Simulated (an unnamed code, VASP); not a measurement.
## SrZrO3 in two plane-wave programs

Aim: how closely do two programs agree when they are given the same cell, functional and k mesh? The cell is taken from a series of runs on this material, whose earlier steps may have relaxed, scaled, displaced or heated it; both programs get it as it stands.

Method: plane waves, with VASP 6.6.1 beside it; PBE, in the unnamed code.

## (1) The structure

It takes space group Pnma (No. 62, orthorhombic). The conventional cell has a = 5.817 Å, b = 8.205 Å, c = 5.976 Å, α = 90.00°, β = 90.00°, γ = 90.00°. Sr has 9 O at 2.57 to 3.16 Å nearest. Nearest to Zr lie 6 O at 2.09 to 2.14 Å. Nearest to O lie 2 Zr at 2.11 to 2.14 Å and 3 Sr at 2.57 to 2.91 Å. Nearest to O lie 2 Zr at 2.09 Å and 3 Sr at 2.61 to 3.16 Å. Farther neighbours and most contacts between anions are not listed.

## (2) VASP: single point, PBE

With cell and atoms fixed, the geometry can't cause a difference; cores, projectors, grids and the points listed under the comparison can.

Lines of VASP's logs that name or quote its potential files are left out.

Input file INCAR:

```
SYSTEM = SrZrO3
PREC = Accurate
ENCUT = 520
EDIFF = 1E-06
NELM = 120
ISMEAR = -1
SIGMA = 0.02
LREAL = .FALSE.
ALGO = Normal
GGA = PE
NBANDS = 100
LASPH = .TRUE.
LORBIT = 11
LWAVE = .FALSE.
LCHARG = .FALSE.
ISIF = 2
GGA_COMPAT = .FALSE.
EFERMI = MIDGAP
KPAR = 4
```

Input file POSCAR:

```
SrZrO3
1.0
    5.8171000000      0.0000000000      0.0000000000
    0.0000000000      8.2048000000      0.0000000000
    0.0000000000      0.0000000000      5.9763000000
Sr Zr O
4 4 12
Direct
    0.4758000000      0.2500000000      0.9960000000
    0.5242000000      0.7500000000      0.0040000000
    0.0242000000      0.7500000000      0.4960000000
    0.9758000000      0.2500000000      0.5040000000
    0.0000000000      0.0000000000      0.0000000000
    0.0000000000      0.5000000000      0.0000000000
    0.5000000000      0.0000000000      0.5000000000
    0.5000000000      0.5000000000      0.5000000000
    0.7163000000      0.0363000000      0.7846000000
    0.2837000000      0.5363000000      0.2154000000
    0.7837000000      0.9637000000      0.2846000000
    0.2163000000      0.4637000000      0.7154000000
    0.2837000000      0.9637000000      0.2154000000
    0.7163000000      0.4637000000      0.7846000000
    0.2163000000      0.0363000000      0.7154000000
    0.7837000000      0.5363000000      0.2846000000
    0.0133000000      0.2500000000      0.0687000000
    0.9867000000      0.7500000000      0.9313000000
    0.4867000000      0.7500000000      0.5687000000
    0.5133000000      0.2500000000      0.4313000000
```

Input file KPOINTS:

```
Automatic mesh
0
Gamma
4 4 4
0 0 0
```

The projector-augmented-wave data sets are Sr_sv, Zr_sv and O (PBE family, release 64).

Started as:

```console
> mpirun -np 4 vasp_std
```

Numbers of over 12 decimals in the logs are rounded to 6 here.

Output:

```text
[banner, memory and clock lines left out]
running    4 mpi-ranks, on    1 nodes
 distrk:  each k-point on    1 cores,    4 groups
 distr:  one band on    1 cores,    1 groups

 POSCAR found type information on POSCAR SrZrO
 POSCAR found :  3 types and      20 ions
|                                                                             |
|               ----> ADVICE to this user running VASP <----                  |
|                                                                             |
|     You have a (more or less) 'large supercell' and for larger cells it     |
|     might be more efficient to use real-space projection operators.         |
|     Therefore, try LREAL= Auto in the INCAR file.                           |
|     Mind: For very accurate calculation, you might also keep the            |
|     reciprocal projection scheme (i.e. LREAL=.FALSE.).                      |
|                                                                             |

 LDA part: xc-table for (Slater+PW92), standard interpolation
 POSCAR, INCAR and KPOINTS ok, starting setup
 FFT: planning ... GRIDC
 FFT: planning ... GRID_SOFT
 FFT: planning ... GRID
 WAVECAR not read
 entering main loop
       N       E                     dE             d eps       ncg     rms          rms(c)
DAV:   1     0.139853187752E+04    0.13985E+04   -0.86965E+04  5400   0.159E+03
DAV:   2    -0.721897877366E+02   -0.14707E+04   -0.14200E+04  6596   0.420E+02
DAV:   3    -0.188729259389E+03   -0.11654E+03   -0.11589E+03  6920   0.112E+02
DAV:   4    -0.196320459420E+03   -0.75912E+01   -0.75807E+01  8544   0.234E+01
DAV:   5    -0.196781691597E+03   -0.46123E+00   -0.46117E+00  7512   0.419E+00    0.586E+01
DAV:   6    -0.166028595131E+03    0.30753E+02   -0.16600E+02  6356   0.417E+01    0.345E+01
DAV:   7    -0.166199578919E+03   -0.17098E+00   -0.14247E+01  7464   0.113E+01    0.202E+01
DAV:   8    -0.166210635152E+03   -0.11056E-01   -0.20071E+00  6840   0.512E+00    0.250E+00
DAV:   9    -0.166176582639E+03    0.34053E-01   -0.40934E-01  7008   0.189E+00    0.123E+00
DAV:  10    -0.166186085886E+03   -0.95032E-02   -0.90757E-02  7416   0.120E+00    0.511E-01
DAV:  11    -0.166184166478E+03    0.19194E-02   -0.14160E-02  6920   0.429E-01    0.113E-01
DAV:  12    -0.166184483636E+03   -0.31716E-03   -0.12883E-03  7928   0.124E-01    0.112E-01
DAV:  13    -0.166184503859E+03   -0.20224E-04   -0.17776E-04  6856   0.498E-02    0.301E-02
DAV:  14    -0.166184506436E+03   -0.25765E-05   -0.18209E-05  7800   0.134E-02    0.166E-02
DAV:  15    -0.166184505572E+03    0.86347E-06   -0.34878E-06  5288   0.600E-03
   1 F= -.16618451E+03 E0= -.16618451E+03  d E =0.000000E+00
```

Hardware: 4 MPI ranks of Intel Xeon Platinum 8375C at 2.90GHz (Ice Lake), shared host.

Parts of OUTCAR (step 2):

```text
ion  position               nearest neighbor table
   1  0.476  0.250  0.996-   9 2.57  14 2.57  20 2.61  17 2.73  12 2.86  15 2.86  10 2.91  13 2.91
                            17 3.16  20 3.38  16 3.42  11 3.42   6 3.45   5 3.45   8 3.61   7 3.61
   2  0.524  0.750  0.004-  10 2.57  13 2.57  19 2.61  18 2.73  11 2.86  16 2.86  14 2.91   9 2.91
                            18 3.16  19 3.38  12 3.42  15 3.42   6 3.45   5 3.45   8 3.61   7 3.61
   3  0.024  0.750  0.496-  11 2.57  16 2.57  18 2.61  19 2.73  13 2.86  10 2.86  15 2.91  12 2.91
                            19 3.16  18 3.38   9 3.42  14 3.42   7 3.45   8 3.45   5 3.61   6 3.61
   4  0.976  0.250  0.504-  12 2.57  15 2.57  17 2.61  20 2.73  14 2.86   9 2.86  11 2.91  16 2.91
                            20 3.16  17 3.38  13 3.42  10 3.42   7 3.45   8 3.45   5 3.61   6 3.61
   5  0.000  0.000  0.000-  17 2.09  18 2.09   9 2.11  13 2.11  11 2.14  15 2.14   1 3.45   2 3.45
                             3 3.61   4 3.61   4 3.65   3 3.65   2 3.68   1 3.68
   6  0.000  0.500  0.000-  17 2.09  18 2.09  10 2.11  14 2.11  12 2.14  16 2.14   1 3.45   2 3.45
                             3 3.61   4 3.61   4 3.65   3 3.65   2 3.68   1 3.68
   7  0.500  0.000  0.500-  19 2.09  20 2.09  11 2.11  15 2.11  13 2.14   9 2.14   3 3.45   4 3.45
                             1 3.61   2 3.61   2 3.65   1 3.65   3 3.68   4 3.68
   8  0.500  0.500  0.500-  19 2.09  20 2.09  12 2.11  16 2.11  14 2.14  10 2.14   3 3.45   4 3.45
                             1 3.61   2 3.61   2 3.65   1 3.65   3 3.68   4 3.68
   9  0.716  0.036  0.785-   5 2.11   7 2.14   1 2.57   4 2.86   2 2.91   3 3.42
  10  0.284  0.536  0.215-   6 2.11   8 2.14   2 2.57   3 2.86   1 2.91   4 3.42
  11  0.784  0.964  0.285-   7 2.11   5 2.14   3 2.57   2 2.86   4 2.91   1 3.42
  12  0.216  0.464  0.715-   8 2.11   6 2.14   4 2.57   1 2.86   3 2.91   2 3.42
  13  0.284  0.964  0.215-   5 2.11   7 2.14   2 2.57   3 2.86   1 2.91   4 3.42
  14  0.716  0.464  0.785-   6 2.11   8 2.14   1 2.57   4 2.86   2 2.91   3 3.42
  15  0.216  0.036  0.715-   7 2.11   5 2.14   4 2.57   1 2.86   3 2.91   2 3.42
  16  0.784  0.536  0.285-   8 2.11   6 2.14   3 2.57   2 2.86   4 2.91   1 3.42
  17  0.013  0.250  0.069-   5 2.09   6 2.09   4 2.61   1 2.73   1 3.16   4 3.38
  18  0.987  0.750  0.931-   5 2.09   6 2.09   3 2.61   2 2.73   2 3.16   3 3.38
  19  0.487  0.750  0.569-   7 2.09   8 2.09   2 2.61   3 2.73   3 3.16   2 3.38
  20  0.513  0.250  0.431-   7 2.09   8 2.09   1 2.61   4 2.73   4 3.16   1 3.38

  LATTYP: Found a simple orthorhombic cell.
 ALAT       =     5.8171000000
 B/A-ratio  =     1.0273675887
 C/A-ratio  =     1.4104622578

 Subroutine GETGRP returns: Found  8 space group operations
 (whereof  2 operations were pure point group operations)

The static configuration has the point symmetry S_2 .
 The point group associated with its full space group is D_2h.

 Found     27 irreducible k-points:

   k-points           NKPTS =     27   k-points in BZ     NKDIM =     27   number of bands    NBANDS=    100

   dimension x,y,z NGX =    48 NGY =   64 NGZ =   48
   dimension x,y,z NGXF=    96 NGYF=  128 NGZF=   96

   ENCUT  =  520.0 eV  38.22 Ry    6.18 a.u.  10.82 15.26 11.11*2*pi/ulx,y,z

   NELECT =     160.0000    total number of electrons

 k-points in reciprocal lattice and weights: Automatic mesh
   0.00000000  0.00000000  0.00000000       0.016
   0.25000000  0.00000000  0.00000000       0.031
   0.50000000  0.00000000  0.00000000       0.016
   0.00000000  0.25000000  0.00000000       0.031
   0.25000000  0.25000000  0.00000000       0.062
   0.50000000  0.25000000  0.00000000       0.031
   0.00000000  0.50000000  0.00000000       0.016
   0.25000000  0.50000000  0.00000000       0.031
   0.50000000  0.50000000  0.00000000       0.016
[...]
0.25000000  0.50000000  0.50000000       0.031
   0.50000000  0.50000000  0.50000000       0.016

 average (electrostatic) potential at core
       1 -35.1590       2 -35.1590       3 -35.1590       4 -35.1590       5 -78.5801
       6 -78.5801       7 -78.5801       8 -78.5801       9 -69.5660      10 -69.5660
      11 -69.5660      12 -69.5660      13 -69.5660      14 -69.5660      15 -69.5660
      16 -69.5660      17 -69.6275      18 -69.6275      19 -69.6275      20 -69.6275

 E-fermi :   5.1232

 k-point     1 :       0.0000    0.0000    0.0000
  band No.  band energies     occupation
    ...
     76       3.1752      2.00000
     77       3.2485      2.00000
     78       3.2757      2.00000
     79       3.3052      2.00000
     80       3.3115      2.00000
     81       6.9145      0.00000
     82       7.0325      0.00000
     83       7.1463      0.00000
     84       7.3943      0.00000
     85       8.6261      0.00000
    ...

 k-point     2 :       0.2500    0.0000    0.0000
  band No.  band energies     occupation
    ...
     76       3.0588      2.00000
     77       3.0714      2.00000
     78       3.2002      2.00000
     79       3.2531      2.00000
     80       3.2763      2.00000
     81       7.2226      0.00000
     82       7.4971      0.00000
     83       7.5088      0.00000
     84       7.8127      0.00000
     85       8.5182      0.00000
    ...

 k-point     3 :       0.5000    0.0000    0.0000
  band No.  band energies     occupation
    ...
     76       2.9077      2.00000
     77       3.0164      2.00000
     78       3.0164      2.00000
     79       3.0828      2.00000
     80       3.0828      2.00000
     81       7.9168      0.00000
     82       7.9168      0.00000
     83       8.2422      0.00000
     84       8.2422      0.00000
     85       8.4157      0.00000
    ...

  Total        1.7057989      2.9042242     -8.5724760      0.0000000      0.0000000      0.0000000
  in kB        9.5814554     16.3129989    -48.1515133      0.0000000      0.0000000      0.0000000
  external PRESSURE =      -7.4190197 kB  Pullay stress =       0.0000000 kB

  energy-cutoff  :      520.00
  volume of cell :      285.24
      direct lattice vectors                 reciprocal lattice vectors
     5.817100000  0.000000000  0.000000000     0.171906964  0.000000000  0.000000000
     0.000000000  8.204800000  0.000000000     0.000000000  0.121879875  0.000000000
     0.000000000  0.000000000  5.976300000     0.000000000  0.000000000  0.167327611

 POSITION                                       TOTAL-FORCE (eV/Angst)
 -----------------------------------------------------------------------------------
      2.76778      2.05120      5.95239         0.029434      0.000000      0.046887
      3.04932      6.15360      0.02391        -0.029434      0.000000     -0.046887
      0.14077      6.15360      2.96424        -0.029434      0.000000      0.046887
      5.67633      2.05120      3.01206         0.029434      0.000000     -0.046887
      0.00000      0.00000      0.00000        -0.000000      0.000000     -0.000000
      0.00000      4.10240      0.00000        -0.000000      0.000000     -0.000000
      2.90855      0.00000      2.98815        -0.000000      0.000000     -0.000000
      2.90855      4.10240      2.98815        -0.000000      0.000000     -0.000000
      4.16679      0.29783      4.68900        -0.094556      0.008467     -0.112124
      1.65031      4.40023      1.28730         0.094556      0.008467      0.112124
      4.55886      7.90697      1.70085         0.094556     -0.008467     -0.112124
      1.25824      3.80457      4.27545        -0.094556     -0.008467      0.112124
      1.65031      7.90697      1.28730         0.094556     -0.008467      0.112124
      4.16679      3.80457      4.68900        -0.094556     -0.008467     -0.112124
      1.25824      0.29783      4.27545        -0.094556      0.008467      0.112124
      4.55886      4.40023      1.70085         0.094556      0.008467     -0.112124
      0.07737      2.05120      0.41057         0.077253     -0.000000      0.140692
      5.73973      6.15360      5.56573        -0.077253      0.000000     -0.140692
      2.83118      6.15360      3.39872        -0.077253      0.000000      0.140692
      2.98592      2.05120      2.57758         0.077253     -0.000000     -0.140692
 -----------------------------------------------------------------------------------
    total drift:                                0.000000      0.000000     -0.000000

  FREE ENERGIE OF THE ION-ELECTRON SYSTEM (eV)
  ---------------------------------------------------
  free  energy   TOTEN  =      -166.1845055724 eV

  energy  without entropy=     -166.1845055724  energy(sigma->0) =     -166.18450557

 total charge
# of ion       s       p       d       tot
------------------------------------------
    1        2.000   5.788   0.195   7.982
    2        2.000   5.788   0.195   7.982
    3        2.000   5.788   0.195   7.982
    4        2.000   5.788   0.195   7.982
    5        2.193   6.076   1.392   9.661
    6        2.193   6.076   1.392   9.661
    7        2.193   6.076   1.392   9.661
    8        2.193   6.076   1.392   9.661
    9        1.559   3.477   0.000   5.036
   10        1.559   3.477   0.000   5.036
   11        1.559   3.477   0.000   5.036
   12        1.559   3.477   0.000   5.036
   13        1.559   3.477   0.000   5.036
   14        1.559   3.477   0.000   5.036
   15        1.559   3.477   0.000   5.036
   16        1.559   3.477   0.000   5.036
   17        1.561   3.490   0.000   5.051
   18        1.561   3.490   0.000   5.051
   19        1.561   3.490   0.000   5.051
   20        1.561   3.490   0.000   5.051
--------------------------------------------------
tot         35.487  89.229   6.348 131.064

[... 3 further parts left out ...]
```

The run ends at a pressure of -0.74 GPa, with forces up to 0.16 eV/Å.

(Part 1 of 2 ends here.)

[Lines on the potential files, build, host, timing and source positions are cut from VASP's logs without a mark.]

[Logs are printed without paths, hosts, clocks, repeated set-up lines and the standing remarks that a program may print on its own settings, such as how far it seeks lower states.]

[Hosts, paths, dates, database ids (printed as entryN), source tags and the programs' standing remarks are cut or masked in the printed files.]

[VASP runs that did not converge can be left out without a line of their own.]
